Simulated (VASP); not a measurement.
# Re3B (Cmcm) in VASP: further runs

The runs below take Re3B through single point, with PBEsol.

Program: VASP 6.6.1. These are calculated values, not measurements. Logs are shortened: lines on timing, memory, paths and dates and some standing lists are left out, and cuts for length are marked.

## (1) The cell of the first run

The structure is orthorhombic, space group Cmcm (No. 63). Conventional cell: a = 2.909 Å, b = 9.417 Å, c = 7.347 Å, α = 90.00°, β = 90.00°, γ = 90.00°. Within 3.1 Å of Re (site symmetry m2m) lie 3 B at 2.22 to 3.03 Å and 12 Re at 2.79 to 3.06 Å. Within 3.1 Å of Re (site symmetry m) lie 3 B at 2.25 to 2.59 Å and 11 Re at 2.68 to 3.06 Å. Within 3.1 Å of B (site symmetry m2m) lie 9 Re at 2.22 to 3.03 Å and 2 B at 2.91 Å.

## (2) Single point, PBEsol (12.58 Å³/atom)

Input file INCAR:

```
SYSTEM = Re3B
  PREC = Accurate
  ENCUT = 600
  EDIFF = 1E-6
  ISMEAR = 0
  SIGMA = 0.1
  LREAL = .False.
  LASPH = .True.
  NELM = 120
  ALGO = Normal
  ISIF = 2
  LWAVE = .False.
  LCHARG = .True.
  GGA = PS
  LELF = .True.
  LVHAR = .True.
  NBANDS = 34
  GGA_COMPAT = .False.
```

Input file KPOINTS:

```
Automatic mesh
0
Gamma
  12 12 6
  0 0 0
```

Input file POSCAR:

```
Re3B
1.0
    1.4543806682     -4.7085641374      0.0000000000
    1.4543806682      4.7085641374      0.0000000000
    0.0000000000      0.0000000000      7.3472476149
Re B
6 2
Direct
    0.5761782742      0.4238217258      0.2500000000
    0.4238217258      0.5761782742      0.7500000000
    0.8672419348      0.1327580652      0.0655637953
    0.1327580652      0.8672419348      0.5655637953
    0.1327580652      0.8672419348      0.9344362047
    0.8672419348      0.1327580652      0.4344362047
    0.2548016810      0.7451983190      0.2500000000
    0.7451983190      0.2548016810      0.7500000000
```

Potentials or basis: VASP PAW PBE potentials, release 64 (Re, B).

Launch:

```console
cat potpaw_PBE.64/Re/POTCAR potpaw_PBE.64/B/POTCAR > POTCAR
mpirun -np 1 vasp_std > vasp.out
```

OUTCAR:

```text
SYSTEM = Re3B
   PREC = Accurate
   ENCUT = 600
   EDIFF = 1E-6
   ISMEAR = 0
   LREAL = .False.
   LASPH = .True.
   NELM = 120
   ISIF = 2
   GGA = PS

 ion  position               nearest neighbor table
   1  0.576  0.424  0.250-   7 2.22   7 2.22   4 2.79   4 2.79   5 2.79   5 2.79   6 2.80   3 2.80
                             3 2.80   6 2.80   6 3.06   3 3.06
   2  0.424  0.576  0.750-   8 2.22   8 2.22   3 2.79   3 2.79   6 2.79   6 2.79   5 2.80   5 2.80
                             4 2.80   4 2.80   5 3.06   4 3.06
   3  0.867  0.133  0.066-   7 2.25   7 2.25   8 2.59   5 2.68   6 2.71   2 2.79   2 2.79   1 2.80
                             1 2.80   5 2.81   5 2.81   1 3.06
   4  0.133  0.867  0.566-   8 2.25   8 2.25   7 2.59   6 2.68   5 2.71   1 2.79   1 2.79   2 2.80
                             2 2.80   6 2.81   6 2.81   2 3.06
   5  0.133  0.867  0.934-   8 2.25   8 2.25   7 2.59   3 2.68   4 2.71   1 2.79   1 2.79   2 2.80
                             2 2.80   3 2.81   3 2.81   2 3.06
   6  0.867  0.133  0.434-   7 2.25   7 2.25   8 2.59   4 2.68   3 2.71   2 2.79   2 2.79   1 2.80
                             1 2.80   4 2.81   4 2.81   1 3.06
   7  0.255  0.745  0.250-   1 2.22   1 2.22   3 2.25   3 2.25   6 2.25   6 2.25   5 2.59   4 2.59

   8  0.745  0.255  0.750-   2 2.22   2 2.22   5 2.25   4 2.25   4 2.25   5 2.25   6 2.59   3 2.59

  LATTYP: Found a base centered orthorhombic cell.
 ALAT       =     2.9087613364
 B/A-ratio  =     3.2375046233
 C/A-ratio  =     2.5259025287

  Lattice vectors:

 A1 = (   1.4543806682,  -4.7085641374,   0.0000000000)
 A2 = (   1.4543806682,   4.7085641374,   0.0000000000)
 A3 = (   0.0000000000,   0.0000000000,   7.3472476149)

Analysis of symmetry for initial positions (statically):
=====================================================================
 Subroutine PRICEL returns:
 Original cell was already a primitive cell.

 Routine SETGRP: Setting up the symmetry group for a
 base centered orthorhombic supercell.

 Subroutine GETGRP returns: Found  8 space group operations
 (whereof  4 operations were pure point group operations)
 out of a pool of  8 trial point group operations.

The static configuration has the point symmetry C_2h.
 The point group associated with its full space group is D_2h.

Analysis of symmetry for dynamics (positions and initial velocities):
=====================================================================
 Subroutine PRICEL returns:
 Original cell was already a primitive cell.

 Routine SETGRP: Setting up the symmetry group for a
 base centered orthorhombic supercell.

 Subroutine GETGRP returns: Found  8 space group operations
 (whereof  4 operations were pure point group operations)
 out of a pool of  8 trial point group operations.
[... 124 lines left out ...]
   PSTRESS=    0.0 pullay stress
   NELECT =      48.0000    total number of electrons
   NUPDOWN=      -1.0000    fix difference up-down
   EMIN   =  10.00;   EMAX   =-10.00  energy-range for DOS
   EFERMI =   0.00;   METHOD = LEGACY
   ISMEAR =     0;   SIGMA  =   0.10  broadening in eV -4-tet -1-fermi 0-gaus
   EFERMI_NEDOS =   21; number of points for ismear=-14 and -15
   IALGO  =     38    algorithm
   IMIX   =      4    mixing-type and parameters
     AMIX     =   0.40;   BMIX     =  1.00
     AMIX_MAG =   1.60;   BMIX_MAG =  1.00
  volume/ion in A,a.u.               =      12.58        84.88
  Fermi-wavevector in a.u.,A,eV,Ry     =   1.279130  2.417206 22.261507  1.636175
  Thomas-Fermi vector in A             =   2.411633
   LORBIT       =      0    0 simple, 1 ext, 2 COOP (PROOUT), +10 PAW based schemes
   GGA     = PS    functional components
   LHFCALC =     F    Hartree Fock is set to
   AEXX    =    0.0000 exact exchange contribution
   IVDW    =     0    specifies the selected vdW correction
   LEPSILON=     F    determine dielectric tensor
   LRPA    =     F    only Hartree local field effects (RPA)
 non-spin polarized calculation
 Gauss-broadening in eV      SIGMA  =   0.10
  energy-cutoff  :      600.00
  volume of cell :      100.63
 maximum number of plane-waves:      3382
   NGX = 19   NGY = 19   NGZ = 29

 number of electron      48.0000001 magnetization

 Free energy of the ion-electron system (eV)
  ---------------------------------------------------
  ext. energy  EPLUGINS =         0.00000000
  ---------------------------------------------------
  free energy    TOTEN  =       -95.96236454 eV

  energy without entropy =      -95.94275108  energy(sigma->0) =      -95.95255781

 E-fermi :   8.2777     XC(G=0): -13.6898

 val. band max:        8.2752688408   @ k =  -0.2500   0.2500   0.3333
 cond. band min:       8.2839558484   @ k =   0.5000   0.4167   0.3333
 fundamental gap:      0.0086870075
 Fermi energy:         8.2777187931

 k-point     1 :       0.0000    0.0000    0.0000
  band No.  band energies     occupation
      1      -3.7372      2.00000
      2      -1.7135      2.00000
      3       0.3610      2.00000
      4       0.6162      2.00000
      5       2.0648      2.00000
      6       2.9254      2.00000
[... 877 lines left out ...]
     33      11.0692      0.00000
     34      11.7849      0.00000

 [... further k-points ...]

------------------------ aborting loop because EDIFF is reached ----------------------------------------

  FORCE on cell =-STRESS in cart. coord.  units (eV):
  Direction    XX          YY          ZZ          XY          YZ          ZX
  --------------------------------------------------------------------------------------
  -------------------------------------------------------------------------------------
  Total       -6.2624388     -6.4264956     -6.3048789      0.0000000     -0.0000000      0.0000000
  in kB      -99.7086470   -102.3207091   -100.3843654      0.0000000     -0.0000000      0.0000000
  external PRESSURE =    -100.8045738 kB  Pullay stress =       0.0000000 kB

 VOLUME and BASIS-vectors are now :
 -----------------------------------------------------------------------------
  energy-cutoff  :      600.00
  volume of cell :      100.63
      direct lattice vectors                 reciprocal lattice vectors
     1.454380668 -4.708564137  0.000000000     0.343788948 -0.106189485  0.000000000
     1.454380668  4.708564137  0.000000000     0.343788948  0.106189485  0.000000000
     0.000000000  0.000000000  7.347247615     0.000000000  0.000000000  0.136105390

 POSITION                                       TOTAL-FORCE (eV/Angst)
 -----------------------------------------------------------------------------------
      1.45438     -0.71738      1.83681         0.000000      0.067770      0.000000
      1.45438      0.71738      5.51044         0.000000     -0.067770     -0.000000
      1.45438     -3.45836      0.48171         0.000000     -0.061736     -0.021068
      1.45438      3.45836      4.15534         0.000000      0.061736     -0.021068
      1.45438      3.45836      6.86553         0.000000      0.061736      0.021068
      1.45438     -3.45836      3.19191         0.000000     -0.061736      0.021068
      1.45438      2.30906      1.83681         0.000000     -0.014627     -0.000000
      1.45438     -2.30906      5.51044         0.000000      0.014627     -0.000000
 -----------------------------------------------------------------------------------
    total drift:                               -0.000000     -0.000000     -0.000000

  FREE ENERGIE OF THE ION-ELECTRON SYSTEM (eV)
  ---------------------------------------------------
  free  energy   TOTEN  =       -95.9623645400 eV

  energy  without entropy=      -95.9427510755  energy(sigma->0) =      -95.95255781
```

stdout:

```text
POSCAR found type information on POSCAR ReB
 POSCAR found :  2 types and       8 ions
 scaLAPACK will be used
 -----------------------------------------------------------------------------
|                                                                             |
|                                                                             |
|     You enforced a specific xc type in the INCAR file but a different       |
|     I HOPE YOU KNOW WHAT YOU ARE DOING!                                     |
|                                                                             |
 -----------------------------------------------------------------------------

 LDA part: xc-table for (Slater+PW92), standard interpolation
 POSCAR, INCAR and KPOINTS ok, starting setup
 FFT: planning ... GRIDC
 FFT: planning ... GRID_SOFT
 FFT: planning ... GRID
 WAVECAR not read
 entering main loop
```

Run time: 9.3 min. Hardware: 1 thread of Intel Xeon 6975P-C (Granite Rapids), shared host; peak memory 0.7 GiB.

What came out:

```yaml
Free_energy: -95.9624 eV
Pressure: -10.1 GPa
Largest_force: 0.068 eV/Å
Band_gap_on_the_k_mesh: zero (bands 24 and 25 overlap by 2.03 eV)
```

Forces on the atoms (eV/Å):
```
Re   0.000  0.068  0.000
Re   0.000 -0.068  0.000
Re   0.000 -0.062 -0.021
Re   0.000  0.062 -0.021
Re   0.000  0.062  0.021
Re   0.000 -0.062  0.021
B    0.000 -0.015  0.000
B    0.000  0.015  0.000
```

Caveat: the cell stands under tension; the PAW data sets were made with another functional, which shifts forces and pressure a little; spin-orbit coupling is left out, which moves the levels of the heavy elements.

## (3) Single point, PBEsol (12.94 Å³/atom)

This run uses another cell than the first one, of 12.94 Å³/atom.

Input file INCAR:

```
SYSTEM = Re3B
  PREC = Accurate
  ENCUT = 600
  EDIFF = 1E-6
  ISMEAR = 0
  SIGMA = 0.1
  LREAL = .FALSE.
  LASPH = .TRUE.
  NELM = 120
  ALGO = Normal
  ISIF = 2
  LWAVE = .FALSE.
  LCHARG = .FALSE.
  GGA = PS
  NBANDS = 34
  GGA_COMPAT = .FALSE.
```

Input file KPOINTS:

```
regular mesh
0
G
  12 12 6
  0 0 0
```

Input file POSCAR:

```
Re3B
1.0
    1.4676800340     -4.7507421965      0.0000000000
    1.4676800340      4.7507421965      0.0000000000
    0.0000000000      0.0000000000      7.4262070051
Re B
6 2
Direct
    0.5768533267      0.4231466733      0.2500000000
    0.4231466733      0.5768533267      0.7500000000
    0.8675765913      0.1324234087      0.0663693320
    0.1324234087      0.8675765913      0.5663693320
    0.1324234087      0.8675765913      0.9336306680
    0.8675765913      0.1324234087      0.4336306680
    0.2552278703      0.7447721297      0.2500000000
    0.7447721297      0.2552278703      0.7500000000
```

Potentials or basis: VASP PAW PBE potentials, release 64 (Re, B).

Launch:

```console
cat potpaw_PBE.64/Re/POTCAR potpaw_PBE.64/B/POTCAR > POTCAR
mpirun -np 1 vasp_std > vasp.out
```

Run time: 10 min. Hardware: 1 thread of Intel Xeon 6975P-C (Granite Rapids), shared host; peak memory 0.71 GiB.

Results (log left out):

```yaml
Free_energy: -95.6893 eV
Pressure: -19.5 GPa
Largest_force: 0.062 eV/Å
Band_gap_on_the_k_mesh: zero (bands 24 and 25 overlap by 1.94 eV)
```

Forces on the atoms (eV/Å):
```
Re   0.000  0.054  0.000
Re   0.000 -0.054  0.000
Re   0.000 -0.056 -0.025
Re   0.000  0.056 -0.025
Re   0.000  0.056  0.025
Re   0.000 -0.056  0.025
B    0.000 -0.014  0.000
B    0.000  0.014  0.000
```

Stress tensor (GPa, compression positive):
```
-19.42   0.00   0.00
  0.00 -19.62   0.00
  0.00   0.00 -19.50
```

Levels at points of the mesh, in eV from the Fermi level:
```tsv
k point	band 21	band 22	band 23	band 24	band 25	band 26	band 27	band 28
(0.00, 0.00, 0.00)	-1.54	-1.41	-0.80	-0.67	-0.10	0.05	0.29	0.42
(0.50, 0.00, 0.00)	-1.24	-0.69	-0.69	1.34	1.64	1.80	1.98	2.34
(0.50, 0.50, 0.00)	-1.62	-1.54	-1.50	-1.05	-0.59	-0.45	0.69	0.83
(0.00, 0.00, 0.50)	-1.52	-1.52	-0.99	-0.99	0.00	0.00	0.68	0.68
(0.50, 0.00, 0.50)	-1.18	-1.18	0.71	0.71	1.47	1.47	2.11	2.11
(0.50, 0.50, 0.50)	-0.69	-0.69	-0.54	-0.54	0.19	0.19	0.56	0.56
```

Caveat: the cell stands under tension; the PAW data sets were made with another functional, which shifts forces and pressure a little; spin-orbit coupling is left out, which moves the levels of the heavy elements.
